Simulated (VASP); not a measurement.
# TiSb2 (I4/mcm) in VASP: further runs

The runs below take TiSb2 through single point, with PBEsol.

Program: VASP 6.6.1. These are calculated values, not measurements. Logs are shortened: lines on timing, memory, paths and dates and some standing lists are left out, and cuts for length are marked.

### Step 1. The cell of the first run

Symmetry: I4/mcm, No. 140, tetragonal system. Conventional cell: a = 6.452 Å, b = 6.452 Å, c = 5.499 Å, α = 90.00°, β = 90.00°, γ = 90.00°. Within 3.6 Å of Ti (site symmetry 422) lie 2 Ti at 2.75 Å and 8 Sb at 2.81 Å. Within 3.7 Å of Sb (site symmetry m2m) lie 11 Sb at 2.80 to 3.46 Å and 4 Ti at 2.81 Å.

### Step 2. Single point, PBEsol (19.08 Å³/atom)

Contents of INCAR:

```
SYSTEM = TiSb2
PREC = Accurate
ENCUT = 520
EDIFF = 1E-6
ISMEAR = 0
SIGMA = 0.1
LREAL = .False.
LASPH = .True.
NELM = 80
ALGO = Normal
ISIF = 2
LWAVE = .False.
LCHARG = .False.
GGA = PS
NBANDS = 31
```

Contents of KPOINTS:

```
regular mesh
0
Gamma
  8 8 8
  0 0 0
```

Contents of POSCAR:

```
TiSb2
1.0
   -3.2259665867      3.2259665867      2.7495225221
    3.2259665867     -3.2259665867      2.7495225221
    3.2259665867      3.2259665867     -2.7495225221
Ti Sb
2 4
Direct
    0.2500000000      0.2500000000      0.0000000000
    0.7500000000      0.7500000000      0.0000000000
    0.6534091423      0.1534091423      0.8068182847
    0.1534091423      0.3465908577      0.5000000000
    0.3465908577      0.8465908577      0.1931817153
    0.8465908577      0.6534091423      0.5000000000
```

Potentials or basis: VASP PAW PBE potentials, release 64 (Ti_sv, Sb).

The run is started by

```sh
$ cat potpaw_PBE.64/Ti_sv/POTCAR potpaw_PBE.64/Sb/POTCAR > POTCAR
$ mpirun -np 1 vasp_std > vasp.out
```

OUTCAR:

```text
SYSTEM = TiSb2
   PREC = Accurate
   ENCUT = 520
   EDIFF = 1E-6
   ISMEAR = 0
   LREAL = .False.
   LASPH = .True.
   NELM = 80
   ISIF = 2
   GGA = PS

 ion  position               nearest neighbor table
   1  0.250  0.250  0.000-   2 2.75   2 2.75   5 2.81   3 2.81   3 2.81   5 2.81   4 2.81   6 2.81
                             4 2.81   6 2.81
   2  0.750  0.750  0.000-   1 2.75   1 2.75   5 2.81   3 2.81   3 2.81   5 2.81   6 2.81   4 2.81
                             4 2.81   6 2.81
   3  0.653  0.153  0.807-   5 2.80   2 2.81   1 2.81   2 2.81   1 2.81   5 3.27   5 3.27   4 3.39
                             6 3.39   6 3.39   4 3.39   4 3.46   6 3.46   6 3.46   4 3.46
   4  0.153  0.347  0.500-   6 2.80   1 2.81   2 2.81   1 2.81   2 2.81   6 3.27   6 3.27   3 3.39
                             5 3.39   3 3.39   5 3.39   3 3.46   5 3.46   5 3.46   3 3.46
   5  0.347  0.847  0.193-   3 2.80   1 2.81   2 2.81   1 2.81   2 2.81   3 3.27   3 3.27   6 3.39
                             4 3.39   6 3.39   4 3.39   6 3.46   4 3.46   6 3.46   4 3.46
   6  0.847  0.653  0.500-   4 2.80   2 2.81   1 2.81   2 2.81   1 2.81   4 3.27   4 3.27   3 3.39
                             5 3.39   3 3.39   5 3.39   3 3.46   5 3.46   3 3.46   5 3.46

  LATTYP: Found a body centered tetragonal cell.
 ALAT       =     6.4519331734
 C/A-ratio  =     0.8523096716

  Lattice vectors:

 A1 = (  -3.2259665867,   3.2259665867,   2.7495225221)
 A2 = (   3.2259665867,  -3.2259665867,   2.7495225221)
 A3 = (   3.2259665867,   3.2259665867,  -2.7495225221)

Analysis of symmetry for initial positions (statically):
=====================================================================
 Subroutine PRICEL returns:
 Original cell was already a primitive cell.

 Routine SETGRP: Setting up the symmetry group for a
 body centered tetragonal supercell.

 Subroutine GETGRP returns: Found 16 space group operations
 (whereof  8 operations were pure point group operations)
 out of a pool of 16 trial point group operations.

The static configuration has the point symmetry C_4h.
 The point group associated with its full space group is D_4h.

Analysis of symmetry for dynamics (positions and initial velocities):
=====================================================================
 Subroutine PRICEL returns:
 Original cell was already a primitive cell.

 Routine SETGRP: Setting up the symmetry group for a
 body centered tetragonal supercell.

 Subroutine GETGRP returns: Found 16 space group operations
 (whereof  8 operations were pure point group operations)
 out of a pool of 16 trial point group operations.

The dynamic configuration has the point symmetry C_4h.
 The point group associated with its full space group is D_4h.

 Subroutine INISYM returns: Found 16 space group operations
 (whereof  8 operations are pure point group operations),
 and found     1 'primitive' translations

----------------------------------------------------------------------------------------

                                     Primitive cell

  volume of cell :     114.4556

  direct lattice vectors                    reciprocal lattice vectors
    -3.225966587  3.225966587  2.749522522     0.000000000  0.154992306  0.181849756
     3.225966587 -3.225966587  2.749522522     0.154992306  0.000000000  0.181849756
     3.225966587  3.225966587 -2.749522522     0.154992306  0.154992306  0.000000000

  length of vectors
     5.326687051  5.326687051  5.326687051     0.238939215  0.238939215  0.219192221

  position of ions in fractional coordinates (direct lattice)
     0.250000000  0.250000000  0.000000000
     0.750000000  0.750000000  0.000000000
     0.653409142  0.153409142  0.806818285
     0.153409142  0.346590858  0.500000000
     0.346590858  0.846590858  0.193181715
     0.846590858  0.653409142  0.500000000

  ion indices of the primitive-cell ions
   primitive index   ion index
                 1           1
                 2           2
                 3           3
                 4           4
                 5           5
                 6           6

----------------------------------------------------------------------------------------

 KPOINTS: regular mesh

Automatic generation of k-mesh.
 Grid dimensions read from file:
 generate k-points for:    8    8    8

 Generating k-lattice:

  Cartesian coordinates                     Fractional coordinates (reciprocal lattice)
     0.000000000  0.019374038  0.022731220     0.125000000  0.000000000  0.000000000
     0.019374038  0.000000000  0.022731220     0.000000000  0.125000000  0.000000000
     0.019374038  0.019374038  0.000000000     0.000000000  0.000000000  0.125000000

  Length of vectors
     0.029867402  0.029867402  0.027399028

  Shift w.r.t. Gamma in fractional coordinates (k-lattice)
     0.000000000  0.000000000  0.000000000

 Subroutine IBZKPT returns following result:
 ===========================================

 Found     59 irreducible k-points:

 Following reciprocal coordinates:
            Coordinates               Weight
  0.000000  0.000000  0.000000      1.000000
  0.125000  0.000000 -0.000000      8.000000
  0.250000  0.000000 -0.000000      8.000000
  0.375000  0.000000 -0.000000      8.000000
  0.500000  0.000000 -0.000000      4.000000
  0.125000  0.125000 -0.000000      8.000000
[... 16 lines left out ...]
  0.250000  0.125000  0.125000     16.000000
  0.375000  0.125000  0.125000      8.000000
 [... further k-points ...]
   k-points           NKPTS =     59   k-points in BZ     NKDIM =     59   number of bands    NBANDS=     31
   number of dos      NEDOS =    301   number of ions     NIONS =      6
   total plane-waves  NPLWV =  64000
   dimension x,y,z NGX =    40 NGY =   40 NGZ =   40
   dimension x,y,z NGXF=    80 NGYF=   80 NGZF=   80
   ions per type =               2   4
   NGX,Y,Z   is equivalent  to a cutoff of  12.48, 12.48, 12.48 a.u.
   NGXF,Y,Z  is equivalent  to a cutoff of  24.97, 24.97, 24.97 a.u.
 SYSTEM =  TiSb2
   PREC   = accura    normal or accurate (medium, high low for compatibility)
   ISTART =      0    job   : 0-new  1-cont  2-samecut
   ICHARG =      2    charge: 1-file 2-atom 10-const
   ISPIN  =      1    spin polarized calculation?
   LNONCOLLINEAR =      F non collinear calculations
   LSORBIT =      F    spin-orbit coupling
   LASPH  =      T    aspherical Exc in radial PAW
   ENCUT  =  520.0 eV  38.22 Ry    6.18 a.u.   9.90  9.90  9.90*2*pi/ulx,y,z
   NELM   =     80;   NELMIN=  2; NELMDL= -5     # of ELM steps
   EDIFF  = 0.1E-05   stopping-criterion for ELM
   LREAL  =      F    real-space projection
   EDIFFG = 0.1E-04   stopping-criterion for IOM
   NSW    =      0    number of steps for IOM
   IBRION =     -1    ionic relax: 0-MD 1-quasi-New 2-CG
   NFREE  =      0    steps in history (QN), initial steepest desc. (CG)
   ISIF   =      2    stress and relaxation
   ISYM   =      2    0-nonsym 1-usesym 2-fastsym
   POTIM  = 0.5000    time-step for ionic-motion
   TEBEG  =    0.0;   TEEND  =   0.0 temperature during run
   PSTRESS=    0.0 pullay stress
   NELECT =      44.0000    total number of electrons
   NUPDOWN=      -1.0000    fix difference up-down
   EMIN   =  10.00;   EMAX   =-10.00  energy-range for DOS
   EFERMI =   0.00;   METHOD = LEGACY
   ISMEAR =     0;   SIGMA  =   0.10  broadening in eV -4-tet -1-fermi 0-gaus
   EFERMI_NEDOS =   21; number of points for ismear=-14 and -15
   IALGO  =     38    algorithm
   IMIX   =      4    mixing-type and parameters
     AMIX     =   0.40;   BMIX     =  1.00
     AMIX_MAG =   1.60;   BMIX_MAG =  1.00
  volume/ion in A,a.u.               =      19.08       128.73
  Fermi-wavevector in a.u.,A,eV,Ry     =   1.190365  2.249463 19.279023  1.416968
  Thomas-Fermi vector in A             =   2.326451
   LORBIT       =      0    0 simple, 1 ext, 2 COOP (PROOUT), +10 PAW based schemes
   GGA     = PS    functional components
   LHFCALC =     F    Hartree Fock is set to
   AEXX    =    0.0000 exact exchange contribution
   IVDW    =     0    specifies the selected vdW correction
   LEPSILON=     F    determine dielectric tensor
   LRPA    =     F    only Hartree local field effects (RPA)
 non-spin polarized calculation
 Gauss-broadening in eV      SIGMA  =   0.10
  energy-cutoff  :      520.00
  volume of cell :      114.46
 maximum number of plane-waves:      3108
   NGX = 19   NGY = 19   NGZ = 19

 number of electron      44.0000000 magnetization

 Free energy of the ion-electron system (eV)
  ---------------------------------------------------
  ext. energy  EPLUGINS =         0.00000000
  ---------------------------------------------------
  free energy    TOTEN  =       -37.35533428 eV

  energy without entropy =      -37.34770263  energy(sigma->0) =      -37.35151845

 E-fermi :  11.3011     XC(G=0): -11.6334

 val. band max:       11.2723124100   @ k =   0.2500   0.2500   0.2500
 cond. band min:      11.3129030526   @ k =   0.3750   0.2500   0.1250
 fundamental gap:      0.0405906426
 Fermi energy:        11.3010695616

 k-point     1 :       0.0000    0.0000    0.0000
  band No.  band energies     occupation
      1     -45.2176      2.00000
      2     -45.1356      2.00000
      3     -21.8622      2.00000
      4     -21.6896      2.00000
      5     -21.6896      2.00000
      6     -21.6122      2.00000
[... 23 lines left out ...]
     30      14.1548      0.00000
     31      15.0853      0.00000

 k-point     2 :       0.1250    0.0000   -0.0000
  band No.  band energies     occupation
      1     -45.2145      2.00000
      2     -45.1387      2.00000
      3     -21.8395      2.00000
      4     -21.6868      2.00000
      5     -21.6868      2.00000
      6     -21.6153      2.00000
[... 23 lines left out ...]
     30      14.0975      0.00000
     31      14.9022      0.00000

 k-point     3 :       0.2500    0.0000   -0.0000
  band No.  band energies     occupation
      1     -45.2057      2.00000
      2     -45.1477      2.00000
      3     -21.7744      2.00000
      4     -21.6788      2.00000
      5     -21.6787      2.00000
      6     -21.6240      2.00000
[... 703 lines left out ...]
     30      14.1710      0.00000
     31      14.3958      0.00000

 k-point    24 :       0.3750    0.1250    0.1250
  band No.  band energies     occupation
      1     -45.1769      2.00000
      2     -45.1769      2.00000
      3     -21.6548      2.00000
      4     -21.6548      2.00000
      5     -21.6488      2.00000
      6     -21.6488      2.00000
[... 23 lines left out ...]
     30      13.9662      0.00000
     31      14.5364      0.00000

 [... further k-points ...]

------------------------ aborting loop because EDIFF is reached ----------------------------------------

  FORCE on cell =-STRESS in cart. coord.  units (eV):
  Direction    XX          YY          ZZ          XY          YZ          ZX
  --------------------------------------------------------------------------------------
  -------------------------------------------------------------------------------------
  Total        8.4333346      8.4333346      8.2493287      0.0000000      0.0000000     -0.0000000
  in kB      118.0518809    118.0518809    115.4761211      0.0000000      0.0000000     -0.0000000
  external PRESSURE =     117.1932943 kB  Pullay stress =       0.0000000 kB

 VOLUME and BASIS-vectors are now :
 -----------------------------------------------------------------------------
  energy-cutoff  :      520.00
  volume of cell :      114.46
      direct lattice vectors                 reciprocal lattice vectors
    -3.225966587  3.225966587  2.749522522     0.000000000  0.154992306  0.181849756
     3.225966587 -3.225966587  2.749522522     0.154992306  0.000000000  0.181849756
     3.225966587  3.225966587 -2.749522522     0.154992306  0.154992306  0.000000000

 POSITION                                       TOTAL-FORCE (eV/Angst)
 -----------------------------------------------------------------------------------
      0.00000      0.00000      1.37476        -0.000000      0.000000     -0.000000
      0.00000      0.00000      4.12428        -0.000000      0.000000     -0.000000
      0.98979      4.21575     -0.00000         0.028931      0.028931      0.000000
      2.23618      0.98979      0.00000        -0.028931      0.028931     -0.000000
      2.23618     -0.98979      2.74952        -0.028931     -0.028931     -0.000000
      0.98979      2.23618      2.74952         0.028931     -0.028931     -0.000000
 -----------------------------------------------------------------------------------
    total drift:                               -0.000000     -0.000000      0.000000

  FREE ENERGIE OF THE ION-ELECTRON SYSTEM (eV)
  ---------------------------------------------------
  free  energy   TOTEN  =       -37.3553342786 eV

  energy  without entropy=      -37.3477026271  energy(sigma->0) =      -37.35151845
```

Wall time 3 min (1 thread of Intel Xeon Platinum 8259CL at 2.50GHz (Skylake/Cascade Lake), shared host); peak memory 0.36 GiB.

What came out:

* Free energy: -37.3553 eV
* Pressure: 11.7 GPa
* Largest force: 0.041 eV/Å
* Band gap on the k mesh: zero (bands 22 and 23 overlap by 0.66 eV)

Forces on the atoms (eV/Å):
```
Ti   0.000  0.000  0.000
Ti   0.000  0.000  0.000
Sb   0.029  0.029  0.000
Sb  -0.029  0.029  0.000
Sb  -0.029 -0.029  0.000
Sb   0.029 -0.029  0.000
```

Caveat: the cell stands under pressure; the PAW data sets were made with another functional, which shifts forces and pressure a little; spin-orbit coupling is left out, which moves the levels of the heavy elements.

### Step 3. Single point, PBEsol (19.70 Å³/atom)

This run uses another cell than the first one, of 19.70 Å³/atom.

Contents of INCAR:

```
SYSTEM = TiSb2
PREC = Accurate ; ENCUT = 520
EDIFF = 1E-7 ; ISMEAR = 0
SIGMA = 0.1 ; LREAL = .False.
LASPH = .True. ; NELM = 60
ALGO = Normal ; ISIF = 2
LWAVE = .False. ; LCHARG = .False.
GGA = PS ; NBANDS = 31
```

Contents of KPOINTS:

```
Automatic mesh
0
Gamma
  8 8 8
  0 0 0
```

Contents of POSCAR:

```
TiSb2
1.0
   -3.2570677193      3.2570677193      2.7861846539
    3.2570677193     -3.2570677193      2.7861846539
    3.2570677193      3.2570677193     -2.7861846539
Ti Sb
2 4
Direct
    0.2500000000      0.2500000000      0.0000000000
    0.7500000000      0.7500000000      0.0000000000
    0.6532562930      0.1532562930      0.8065125860
    0.1532562930      0.3467437070      0.5000000000
    0.3467437070      0.8467437070      0.1934874140
    0.8467437070      0.6532562930      0.5000000000
```

Potentials or basis: VASP PAW PBE potentials, release 64 (Ti_sv, Sb).

The run is started by

```sh
$ cat potpaw_PBE.64/Ti_sv/POTCAR potpaw_PBE.64/Sb/POTCAR > POTCAR
$ mpirun -np 1 vasp_std > vasp.out
```

Wall time 3.7 min (1 thread of Intel Xeon Platinum 8259CL at 2.50GHz (Skylake/Cascade Lake), shared host); peak memory 0.35 GiB.

Results (log left out):

- Free energy: -37.5766 eV
- Pressure: 7.2 GPa
- Largest force: 0.033 eV/Å
- Band gap on the k mesh: zero (bands 22 and 23 overlap by 0.62 eV)

Forces on the atoms (eV/Å):
```
Ti   0.000  0.000  0.000
Ti   0.000  0.000  0.000
Sb   0.023  0.023  0.000
Sb  -0.023  0.023  0.000
Sb  -0.023 -0.023  0.000
Sb   0.023 -0.023  0.000
```

Stress tensor (GPa, compression positive):
```
7.28 0.00 0.00
0.00 7.28 0.00
0.00 0.00 7.04
```

Levels at points of the mesh, in eV from the Fermi level:
```csv
k point,band 19,band 20,band 21,band 22,band 23,band 24,band 25,band 26
"(0.00, 0.00, 0.00)",-3.34,-2.50,-1.90,-1.04,0.38,0.83,1.63,1.63
"(0.50, 0.00, 0.00)",-1.34,-1.34,-0.63,-0.63,0.52,0.52,1.04,1.04
"(0.50, 0.50, 0.00)",-2.64,-2.02,-0.88,-0.78,0.42,0.71,1.22,2.05
"(0.50, 0.50, 0.50)",-0.68,-0.61,-0.60,0.61,0.61,0.67,0.80,2.12
```

Caveat: the cell stands under pressure; the PAW data sets were made with another functional, which shifts forces and pressure a little; spin-orbit coupling is left out, which moves the levels of the heavy elements.

### Step 4. Single point, PBEsol (20.33 Å³/atom)

This run uses another cell than the first one, of 20.33 Å³/atom.

Contents of INCAR:

```
PREC = Accurate ; ENCUT = 520
EDIFF = 1E-6 ; ISMEAR = 0
SIGMA = 0.1 ; LREAL = False
LASPH = True ; NELM = 60
ALGO = Normal ; ISIF = 2
LWAVE = False ; LCHARG = False
GGA = PS ; NBANDS = 31
```

Contents of KPOINTS:

```
Automatic mesh
0
Gamma
  8 8 8
```

Contents of POSCAR:

```
TiSb2
1.0
   -3.2884304583      3.2884304583      2.8205254895
    3.2884304583     -3.2884304583      2.8205254895
    3.2884304583      3.2884304583     -2.8205254895
Ti Sb
2 4
Direct
    0.2500000000      0.2500000000      0.0000000000
    0.7500000000      0.7500000000      0.0000000000
    0.6530808283      0.1530808283      0.8061616565
    0.1530808283      0.3469191717      0.5000000000
    0.3469191717      0.8469191717      0.1938383435
    0.8469191717      0.6530808283      0.5000000000
```

The run is started by

```sh
$ cat potpaw_PBE.64/Ti_sv/POTCAR potpaw_PBE.64/Sb/POTCAR > POTCAR
$ mpirun -np 1 vasp_std > vasp.out
```

Wall time 3.2 min (1 thread of Intel Xeon Platinum 8259CL at 2.50GHz (Skylake/Cascade Lake), shared host); peak memory 0.37 GiB.

It converged, with:

```yaml
Free_energy: -37.6998 eV
Pressure: 3.4 GPa
Largest_force: 0.029 eV/Å
Band_gap_on_the_k_mesh: zero (bands 22 and 23 overlap by 0.59 eV)
```

Forces in eV/Å, atoms in the order of the input:
```
Ti   0.000  0.000  0.000
Ti   0.000  0.000  0.000
Sb   0.020  0.020  0.000
Sb  -0.020  0.020  0.000
Sb  -0.020 -0.020  0.000
Sb   0.020 -0.020  0.000
```

Stress tensor (GPa, compression positive):
```
3.39 0.00 0.00
0.00 3.39 0.00
0.00 0.00 3.29
```

Levels at points of the mesh, in eV from the Fermi level:
| k point | band 18 | band 19 | band 20 | band 21 | band 22 | band 23 | band 24 | band 25 | band 26 | band 27 |
| --- | --- | --- | --- | --- | --- | --- | --- | --- | --- | --- |
| (0.00, 0.00, 0.00) | -3.22 | -3.22 | -2.48 | -1.82 | -0.99 | 0.37 | 0.82 | 1.53 | 1.53 | 1.93 |
| (0.50, 0.00, 0.00) | -2.05 | -1.31 | -1.31 | -0.61 | -0.61 | 0.50 | 0.50 | 1.01 | 1.01 | 1.96 |
| (0.50, 0.50, 0.00) | -2.81 | -2.57 | -1.99 | -0.82 | -0.73 | 0.36 | 0.69 | 1.16 | 1.96 | 2.12 |
| (0.50, 0.50, 0.50) | -2.19 | -0.64 | -0.64 | -0.58 | 0.60 | 0.60 | 0.66 | 0.78 | 2.05 | 2.05 |

Caveat: the cell stands under pressure; the PAW data sets were made with another functional, which shifts forces and pressure a little; spin-orbit coupling is left out, which moves the levels of the heavy elements.

### Step 5. The runs side by side

| cell | gap on the mesh (eV) | pressure (GPa) | largest force (eV/Å) |
| --- | --- | --- | --- |
| a = 5.327 Å, angles 105.5, 105.5, 117.8°, 6 atoms, atomic positions A | none | 11.7 | 0.04 |
| a = 5.383 Å, angles 105.5, 105.5, 117.7°, 6 atoms, atomic positions B | none | 7.2 | 0.03 |
| a = 5.439 Å, angles 105.6, 105.6, 117.5°, 6 atoms, atomic positions C | none | 3.4 | 0.03 |

Alike in all rows: task single point; level PBEsol; potentials or basis VASP PAW PBE potentials, release 64 (Ti_sv, Sb); no spin polarisation; k mesh 8 × 8 × 8; cutoff (eV) 520; smearing gaussian 0.1 eV.

Caveats: the cell stands under pressure; the PAW data sets were made with another functional, which shifts forces and pressure a little; spin-orbit coupling is left out, which moves the levels of the heavy elements.

Total energies depend on the potentials used, so only differences within one code and one set of settings carry meaning.

The gap in the log of VASP goes by the Fermi energy; the results here count the filled bands.